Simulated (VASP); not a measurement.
## GaP: X-ray absorption with a core hole

Wanted: the near-edge structure of GaP. The cell is of the wurtzite type, one of the forms listed for this formula, which need not be the common one. The start is a computed cell from the Materials Project.

Method: LDA; plane waves and PAW (Ga_d, P), in the first sound run; inputs show where later runs differ, in VASP 6.6.1.

## Step 1: The host crystal

The structure is hexagonal, space group P6_3mc (No. 186). The conventional cell has a = 3.842 Å, b = 3.842 Å, c = 6.333 Å, α = 90.00°, β = 90.00°, γ = 120.00°. Nearest to Ga lie 4 P at 2.36 to 2.37 Å. Nearest to P lie 4 Ga at 2.36 to 2.37 Å. Farther neighbours are not listed.

## Step 2: Relaxation

The atoms are relaxed first inside the given cell, which is kept (ISIF = 2), since core levels depend on the positions.

File INCAR:

```
SYSTEM = GaP
PREC = Accurate
ENCUT = 400
EDIFF = 1E-06
NELM = 100
ISMEAR = 0
SIGMA = 0.05
LREAL = .FALSE.
ALGO = Normal
GGA = CA
NBANDS = 24
LWAVE = .FALSE.
LCHARG = .FALSE.
KPAR = 8
IBRION = 2
NSW = 60
ISIF = 2
EDIFFG = -0.01
```

File POSCAR:

```
GaP
1.0
    3.8417188846      0.0000000000      0.0000000000
   -1.9208594423      3.3270261483      0.0000000000
    0.0000000000      0.0000000000      6.3329327300
Ga P
2 2
Direct
    0.3333333333      0.6666666667      0.0000544900
    0.6666666667      0.3333333333      0.5000544900
    0.3333333333      0.6666666667      0.3739455100
    0.6666666667      0.3333333333      0.8739455100
```

File KPOINTS:

```
Automatic mesh
0
Gamma
7 7 4
0 0 0
```

The projector-augmented-wave data sets are Ga_d and P (PBE family, release 64).

Launch:

```bash
mpirun -np 8 vasp_std
```

Output:

```text
[banner, memory and clock lines left out]
running    8 mpi-ranks, on    1 nodes
 distrk:  each k-point on    1 cores,    8 groups
 distr:  one band on    1 cores,    1 groups

 POSCAR found type information on POSCAR GaP
 POSCAR found :  2 types and       4 ions
|                                                                             |
|           W    W    AA    RRRRR   N    N  II  N    N   GGGG   !!!           |
|           W    W   A  A   R    R  NN   N  II  NN   N  G    G  !!!           |
|           W    W  A    A  R    R  N N  N  II  N N  N  G       !!!           |
|           W WW W  AAAAAA  RRRRR   N  N N  II  N  N N  G  GGG   !            |
|           WW  WW  A    A  R   R   N   NN  II  N   NN  G    G                |
|           W    W  A    A  R    R  N    N  II  N    N   GGGG   !!!           |
|                                                                             |
|     For optimal performance we recommend to set                             |
|       NCORE = 2 up to number-of-cores-per-socket                            |
|     NCORE specifies how many cores store one orbital (NPAR=cpu/NCORE).      |
|     This setting can greatly improve the performance of VASP for DFT.       |
|     The default, NCORE=1 might be grossly inefficient on modern             |
|     multi-core architectures or massively parallel machines. Do your        |
|     Unfortunately you need to use the default for GW and RPA                |
|     calculations (for HF NCORE is supported but not extensively tested      |
|     yet).                                                                   |
|                                                                             |

|                                                                             |
|               ----> ADVICE to this user running VASP <----                  |
|                                                                             |
|     You enforced a specific xc type in the INCAR file but a different       |
|     [... a line on the potential file left out ...]
|     I HOPE YOU KNOW WHAT YOU ARE DOING!                                     |
|                                                                             |

 LDA part: xc-table for (Slater(with rela. corr.)+CA(PZ))
 , standard interpolation
 POSCAR, INCAR and KPOINTS ok, starting setup
 FFT: planning ... GRIDC
 FFT: planning ... GRID_SOFT
 FFT: planning ... GRID
 WAVECAR not read
 entering main loop
       N       E                     dE             d eps       ncg     rms          rms(c)
DAV:   1     0.217989962354E+03    0.21799E+03   -0.15216E+04  1184   0.189E+03
DAV:   2     0.207617963912E+01   -0.21591E+03   -0.20935E+03  1272   0.423E+02
DAV:   3    -0.209412066350E+02   -0.23017E+02   -0.22914E+02  1392   0.115E+02
DAV:   4    -0.215828550901E+02   -0.64165E+00   -0.64111E+00  1480   0.213E+01
DAV:   5    -0.215968586524E+02   -0.14004E-01   -0.13997E-01  1488   0.270E+00    0.498E+00
DAV:   6    -0.210329943265E+02    0.56386E+00   -0.10901E+00  1656   0.161E+01    0.290E+00
DAV:   7    -0.209490639753E+02    0.83930E-01   -0.38309E-01  1400   0.352E+00    0.121E+00
DAV:   8    -0.209412552685E+02    0.78087E-02   -0.64013E-02  1472   0.330E+00    0.219E-01
DAV:   9    -0.209405711639E+02    0.68410E-03   -0.95850E-03  1512   0.178E+00    0.632E-02
DAV:  10    -0.209405444260E+02    0.26738E-04   -0.10644E-03  1560   0.371E-01    0.338E-02
DAV:  11    -0.209405788517E+02   -0.34426E-04   -0.19082E-04  1728   0.117E-01    0.250E-02
DAV:  12    -0.209405694100E+02    0.94417E-05   -0.33267E-05  1496   0.498E-02    0.156E-02
DAV:  13    -0.209405692715E+02    0.13849E-06   -0.18896E-06  1104   0.822E-03
   1 F= -.20940569E+02 E0= -.20940569E+02  d E =-.209406E+02
 curvature:   0.00 expect dE= 0.000E+00 dE for cont linesearch  0.000E+00
 trial: gam= 0.00000 g(F)=  0.823E-05 g(S)=  0.000E+00 ort = 0.000E+00 (trialstep = 0.100E+01)
 search vector abs. value=  0.823E-05
 reached required accuracy - stopping structural energy minimisation
```

Wall time 7.6 s (8 MPI ranks of AMD EPYC 7R43, shared host); peak memory 1.1 GiB.

Lines that name or quote the potential files are left out of all logs, and their timing lines are given in words.

OUTCAR, selected parts (step 2):

```text
ion  position               nearest neighbor table
   1  0.333  0.667  0.000-   4 2.36   4 2.36   4 2.36   3 2.37
   2  0.667  0.333  0.500-   3 2.36   3 2.36   3 2.36   4 2.37
   3  0.333  0.667  0.374-   2 2.36   2 2.36   2 2.36   1 2.37
   4  0.667  0.333  0.874-   1 2.36   1 2.36   1 2.36   2 2.37

  LATTYP: Found a hexagonal cell.
 ALAT       =     3.8417188846
 C/A-ratio  =     1.6484633364

 Subroutine GETGRP returns: Found 12 space group operations
 (whereof  6 operations were pure point group operations)

The static configuration has the point symmetry C_3v.
 The point group associated with its full space group is C_6v.

 Found     24 irreducible k-points:

   k-points           NKPTS =     24   k-points in BZ     NKDIM =     24   number of bands    NBANDS=     24

   dimension x,y,z NGX =    28 NGY =   28 NGZ =   42
   dimension x,y,z NGXF=    56 NGYF=   56 NGZF=   84

   ENCUT  =  400.0 eV  29.40 Ry    5.42 a.u.   6.26  6.26 10.33*2*pi/ulx,y,z

   NELECT =      36.0000    total number of electrons

 k-points in reciprocal lattice and weights: Automatic mesh
   0.00000000  0.00000000  0.00000000       0.005
   0.14285714  0.00000000  0.00000000       0.031
   0.28571429 -0.00000000  0.00000000       0.031
   0.42857143 -0.00000000  0.00000000       0.031
   0.14285714  0.14285714  0.00000000       0.031
   0.28571429  0.14285714  0.00000000       0.061
   0.42857143  0.14285714  0.00000000       0.031
   0.28571429  0.28571429  0.00000000       0.031
   0.00000000  0.00000000  0.25000000       0.010
[...]
0.42857143  0.14285714  0.50000000       0.031
   0.28571429  0.28571429  0.50000000       0.031

 average (electrostatic) potential at core
       1 -65.0224       2 -65.0224       3 -83.3474       4 -83.3474

 E-fermi :   4.7816

 k-point     1 :       0.0000    0.0000    0.0000
  band No.  band energies     occupation
    ...
     14       3.2706      2.00000
     15       3.2706      2.00000
     16       4.3440      2.00000
     17       4.5320      2.00000
     18       4.5320      2.00000
     19       5.7460      0.00000
     20       6.1845      0.00000
     21       8.0888      0.00000
     22       8.0888      0.00000
     23       8.4689      0.00000
    ...

 k-point     2 :       0.1429    0.0000    0.0000
  band No.  band energies     occupation
    ...
     14       1.8054      2.00000
     15       2.8704      2.00000
     16       2.9418      2.00000
     17       4.0607      2.00000
     18       4.2579      2.00000
     19       6.6412      0.00000
     20       7.0957      0.00000
     21       8.1643      0.00000
     22       8.5667      0.00000
     23       8.8808      0.00000
    ...

 k-point     3 :       0.2857   -0.0000    0.0000
  band No.  band energies     occupation
    ...
     14       0.2250      2.00000
     15       0.8245      2.00000
     16       2.2093      2.00000
     17       3.2053      2.00000
     18       3.7173      2.00000
     19       6.2907      0.00000
     20       7.4704      0.00000
     21       8.6479      0.00000
     22       9.1148      0.00000
     23       9.2417      0.00000
    ...

  Total       -1.4509300     -1.4509300     -1.4651635      0.0000000      0.0000000      0.0000000
  in kB      -28.7190693    -28.7190693    -29.0008008      0.0000000      0.0000000      0.0000000
  external PRESSURE =     -28.8129798 kB  Pullay stress =       0.0000000 kB

  energy-cutoff  :      400.00
  volume of cell :       80.94
      direct lattice vectors                 reciprocal lattice vectors
     3.841718885  0.000000000  0.000000000     0.260300150  0.150284361  0.000000000
    -1.920859442  3.327026148  0.000000000     0.000000000  0.300568723  0.000000000
     0.000000000  0.000000000  6.332932730     0.000000000  0.000000000  0.157904725

 POSITION                                       TOTAL-FORCE (eV/Angst)
 -----------------------------------------------------------------------------------
     -0.00000      2.21802      0.00035         0.000000      0.000000     -0.006531
      1.92086      1.10901      3.16681        -0.000000     -0.000000     -0.006531
     -0.00000      2.21802      2.36817        -0.000000     -0.000000      0.006531
      1.92086      1.10901      5.53464         0.000000      0.000000      0.006531
 -----------------------------------------------------------------------------------
    total drift:                               -0.000000     -0.000000      0.000028

  FREE ENERGIE OF THE ION-ELECTRON SYSTEM (eV)
  ---------------------------------------------------
  free  energy   TOTEN  =       -20.9405692715 eV

  energy  without entropy=      -20.9405692715  energy(sigma->0) =      -20.94056927

 reached required accuracy - stopping structural energy minimisation

[... 3 further parts left out ...]
```

The PAW data sets were made with PBE, though LDA sets exist; this is a small mismatch. The run keeps the 12 symmetry operations of its start, so it cannot find a distortion of lower symmetry.

Hardly anything moved in the relaxation; the energy changed by under 0.2 meV an atom.

This step gave:

```yaml
free_energy_toten: -20.94 eV
fermi_energy: 4.782 eV
pressure: -2.881 GPa
```

At LDA, with these data sets, the largest force is down to 0.0065 eV/Å.

## Step 3: Supercell without a hole

This step: LDA; plane waves and PAW (Ga_d, Ga_d, P) (VASP 6.6.1).

System of this step: GaP. The structure is hexagonal, space group P6_3mc (No. 186). The conventional cell has a = 3.842 Å, b = 3.842 Å, c = 6.333 Å, α = 90.00°, β = 90.00°, γ = 120.00°. Ga has 4 P at 2.36 to 2.37 Å nearest. P has 4 Ga at 2.36 to 2.37 Å nearest. Farther neighbours are not listed.

The cell without a hole gives, with ICORELEVEL = 1, the Kohn-Sham core levels of the initial state. It is a supercell, which puts a hole 6.3 Å from its nearest image.

File INCAR:

```
SYSTEM = GaP
PREC = Accurate
ENCUT = 400
EDIFF = 1E-06
NELM = 100
ISMEAR = 0
SIGMA = 0.05
LREAL = .FALSE.
ALGO = Normal
GGA = CA
NBANDS = 89
LWAVE = .FALSE.
LCHARG = .FALSE.
NCORE = 8
ICORELEVEL = 1
```

File POSCAR:

```
GaP
1.0
    7.6834377600      0.0000000000      0.0000000000
   -3.8417188800      6.6540523000      0.0000000000
    0.0000000000      0.0000000000      6.3329327300
Ga Ga P
1 7 8
Direct
    0.1666666650      0.3333333350      0.0000544900
    0.1666666650      0.8333333350      0.0000544900
    0.6666666650      0.3333333350      0.0000544900
    0.6666666650      0.8333333350      0.0000544900
    0.3333333350      0.1666666650      0.5000544900
    0.3333333350      0.6666666650      0.5000544900
    0.8333333350      0.1666666650      0.5000544900
    0.8333333350      0.6666666650      0.5000544900
    0.1666666650      0.3333333350      0.3739455100
    0.1666666650      0.8333333350      0.3739455100
    0.6666666650      0.3333333350      0.3739455100
    0.6666666650      0.8333333350      0.3739455100
    0.3333333350      0.1666666650      0.8739455100
    0.3333333350      0.6666666650      0.8739455100
    0.8333333350      0.1666666650      0.8739455100
    0.8333333350      0.6666666650      0.8739455100
```

File KPOINTS:

```
Automatic mesh
0
Gamma
2 2 2
0 0 0
```

PAW data sets: Ga_d, Ga_d and P (PBE family, release 64).

Launch:

```bash
mpirun -np 8 vasp_std
```

Output:

```text
[banner, memory and clock lines left out]
running    8 mpi-ranks, on    1 nodes
 distrk:  each k-point on    8 cores,    1 groups
 distr:  one band on    8 cores,    1 groups

 POSCAR found type information on POSCAR GaGaP
 POSCAR found :  3 types and      16 ions
 [... a notice as in an earlier step ...]

 [... a notice as in an earlier step ...]

 LDA part: xc-table for (Slater(with rela. corr.)+CA(PZ))
 , standard interpolation
 POSCAR, INCAR and KPOINTS ok, starting setup
 FFT: planning ... GRIDC
 FFT: planning ... GRID_SOFT
 FFT: planning ... GRID
 WAVECAR not read
 entering main loop
       N       E                     dE             d eps       ncg     rms          rms(c)
DAV:   1     0.141065815241E+04    0.14107E+04   -0.52505E+04   776   0.206E+03
DAV:   2     0.202387415860E+03   -0.12083E+04   -0.11529E+04   768   0.608E+02
DAV:   3    -0.609804601255E+02   -0.26337E+03   -0.24873E+03   856   0.194E+02
DAV:   4    -0.843190005227E+02   -0.23339E+02   -0.22907E+02   868   0.570E+01
DAV:   5    -0.859257530306E+02   -0.16068E+01   -0.16017E+01  1048   0.150E+01    0.101E+01
DAV:   6    -0.835759159967E+02    0.23498E+01   -0.46363E+00  1063   0.177E+01    0.590E+00
DAV:   7    -0.832336713190E+02    0.34224E+00   -0.19163E+00   854   0.415E+00    0.228E+00
DAV:   8    -0.832087637282E+02    0.24908E-01   -0.33907E-01   830   0.452E+00    0.584E-01
DAV:   9    -0.832069794762E+02    0.17843E-02   -0.52104E-02   920   0.244E+00    0.160E-01
DAV:  10    -0.832077660986E+02   -0.78662E-03   -0.12212E-02   950   0.111E+00    0.897E-02
DAV:  11    -0.832079092651E+02   -0.14317E-03   -0.16888E-03   903   0.350E-01    0.559E-02
DAV:  12    -0.832079711749E+02   -0.61910E-04   -0.46299E-04   928   0.239E-01    0.208E-02
DAV:  13    -0.832079650985E+02    0.60765E-05   -0.11158E-04   836   0.152E-01    0.929E-03
DAV:  14    -0.832079693562E+02   -0.42577E-05   -0.46478E-05   960   0.305E-02    0.904E-03
DAV:  15    -0.832079698576E+02   -0.50148E-06   -0.15714E-06   534   0.272E-02
   1 F= -.83207970E+02 E0= -.83207970E+02  d E =-.472285E-12
```

The job ended after 18 s (8 MPI ranks; peak memory 0.8 GiB; 2.4 min of CPU time).

From OUTCAR (step 3):

```text
  LATTYP: Found a hexagonal cell.
 ALAT       =     7.6834377600
 C/A-ratio  =     0.8242316692

 Subroutine GETGRP returns: Found  6 space group operations
 (whereof  2 operations were pure point group operations)

The static configuration has the point symmetry C_1h.
 The point group associated with its full space group is C_3v.

 Found      4 irreducible k-points:

   k-points           NKPTS =      4   k-points in BZ     NKDIM =      4   number of bands    NBANDS=     89

   dimension x,y,z NGX =    50 NGY =   50 NGZ =   42
   dimension x,y,z NGXF=   100 NGYF=  100 NGZF=   84

   ENCUT  =  400.0 eV  29.40 Ry    5.42 a.u.  12.53 12.53 10.33*2*pi/ulx,y,z

   NELECT =     144.0000    total number of electrons

 the core state eigenenergies are
   1-  1s -10219.7176  2s  -1253.1281  2p  -1089.5932  3s   -138.9085  3p    -89.6315

   2-  1s -10219.7140  2s  -1253.1246  2p  -1089.5897  3s   -138.9067  3p    -89.6297

   3-  1s -10219.7140  2s  -1253.1246  2p  -1089.5897  3s   -138.9067  3p    -89.6297

   4-  1s -10219.7140  2s  -1253.1246  2p  -1089.5897  3s   -138.9067  3p    -89.6297

   5-  1s -10219.7144  2s  -1253.1250  2p  -1089.5901  3s   -138.9069  3p    -89.6300

   6-  1s -10219.7144  2s  -1253.1250  2p  -1089.5901  3s   -138.9069  3p    -89.6300

   7-  1s -10219.7144  2s  -1253.1250  2p  -1089.5901  3s   -138.9069  3p    -89.6300

   8-  1s -10219.7150  2s  -1253.1256  2p  -1089.5907  3s   -138.9073  3p    -89.6303

   9-  1s  -2072.7191  2s   -163.0554  2p   -113.5124
  10-  1s  -2072.7190  2s   -163.0553  2p   -113.5123
  11-  1s  -2072.7190  2s   -163.0553  2p   -113.5123
  12-  1s  -2072.7190  2s   -163.0553  2p   -113.5123
  13-  1s  -2072.7190  2s   -163.0553  2p   -113.5123
  14-  1s  -2072.7190  2s   -163.0553  2p   -113.5123
  15-  1s  -2072.7190  2s   -163.0553  2p   -113.5123
  16-  1s  -2072.7190  2s   -163.0553  2p   -113.5123

 E-fermi :   4.7981

 k-point     1 :       0.0000    0.0000    0.0000
  band No.  band energies     occupation
    ...
     68       3.3251      2.00000
     69       3.3251      2.00000
     70       4.3639      2.00000
     71       4.5561      2.00000
     72       4.5561      2.00000
     73       5.7478      0.00000
     74       5.9135      0.00000
     75       5.9135      0.00000
     76       5.9135      0.00000
     77       6.2020      0.00000
    ...

 k-point     2 :       0.5000    0.0000    0.0000
  band No.  band energies     occupation
    ...
     68       2.3807      2.00000
     69       3.4777      2.00000
     70       3.4777      2.00000
     71       3.8700      2.00000
     72       3.8700      2.00000
     73       6.4132      0.00000
     74       6.4132      0.00000
     75       7.1170      0.00000
     76       7.1170      0.00000
     77       7.4741      0.00000
    ...

  Total       -4.6868899     -4.6868899     -6.9343594      0.0000000     -0.0000000      0.0000000
  in kB      -23.1925592    -23.1925593    -34.3139145      0.0000000     -0.0000000      0.0000000
  external PRESSURE =     -26.8996776 kB  Pullay stress =       0.0000000 kB

  energy-cutoff  :      400.00
  volume of cell :      323.78
      direct lattice vectors                 reciprocal lattice vectors
     7.683437760  0.000000000  0.000000000     0.130150075  0.075142181  0.000000000
    -3.841718880  6.654052300  0.000000000     0.000000000  0.150284361  0.000000000
     0.000000000  0.000000000  6.332932730     0.000000000  0.000000000  0.157904725

 POSITION                                       TOTAL-FORCE (eV/Angst)
 -----------------------------------------------------------------------------------
     -0.00000      2.21802      0.00035        -0.000000      0.000000     -0.000646
     -1.92086      5.54504      0.00035         0.000073      0.000042     -0.000634
      3.84172      2.21802      0.00035        -0.000000     -0.000085     -0.000634
      1.92086      5.54504      0.00035        -0.000073      0.000042     -0.000634
      1.92086      1.10901      3.16681         0.000001     -0.000001     -0.000606
      0.00000      4.43603      3.16681        -0.000000      0.000001     -0.000606
      5.76258      1.10901      3.16681        -0.000001     -0.000001     -0.000606
      3.84172      4.43603      3.16681        -0.000000      0.000000     -0.000676
     -0.00000      2.21802      2.36817        -0.000000      0.000000      0.000768
     -1.92086      5.54504      2.36817         0.000020      0.000012      0.000611
      3.84172      2.21802      2.36817        -0.000000     -0.000023      0.000611
      1.92086      5.54504      2.36817        -0.000020      0.000012      0.000611
      1.92086      1.10901      5.53464         0.000197     -0.000114      0.000598
      0.00000      4.43603      5.53464         0.000000      0.000227      0.000598
      5.76258      1.10901      5.53464        -0.000197     -0.000114      0.000598
      3.84172      4.43603      5.53464        -0.000000      0.000000      0.000647
 -----------------------------------------------------------------------------------
    total drift:                               -0.000010      0.000008     -0.000699

  FREE ENERGIE OF THE ION-ELECTRON SYSTEM (eV)
  ---------------------------------------------------
  free  energy   TOTEN  =       -83.2079698576 eV

  energy  without entropy=      -83.2079698576  energy(sigma->0) =      -83.20796986

[... 4 further parts left out ...]
```

These are scalar-relativistic Kohn-Sham levels of the ground state, with no core hole, so they are not binding energies.

Numbers from this step:

```
free energy (TOTEN) : -83.2080 eV
Fermi energy        : 4.798 eV
pressure            : -2.690 GPa
```

The two shallowest core shells; atoms whose shallowest level rounds to another's at 0.01 eV are left out. Core levels, by row:

| atom | shell | level below the valence-band top (eV) |
| --- | --- | --- |
| Ga1 | 3s | 143.5 |
| Ga1 | 3p | 94.19 |
| P9 | 2s | 167.6 |
| P9 | 2p | 118.1 |

[end of part 1 of 2]

[Lines on the potential files, build, host, timing and source positions are cut from VASP's logs without a mark.]

[Logs are printed without paths, hosts, clocks, repeated set-up lines and the standing remarks that a program may print on its own settings, such as how far it seeks lower states.]

[Hosts, paths, dates, database ids (printed as entryN), source tags and the programs' standing remarks are cut or masked in the printed files.]
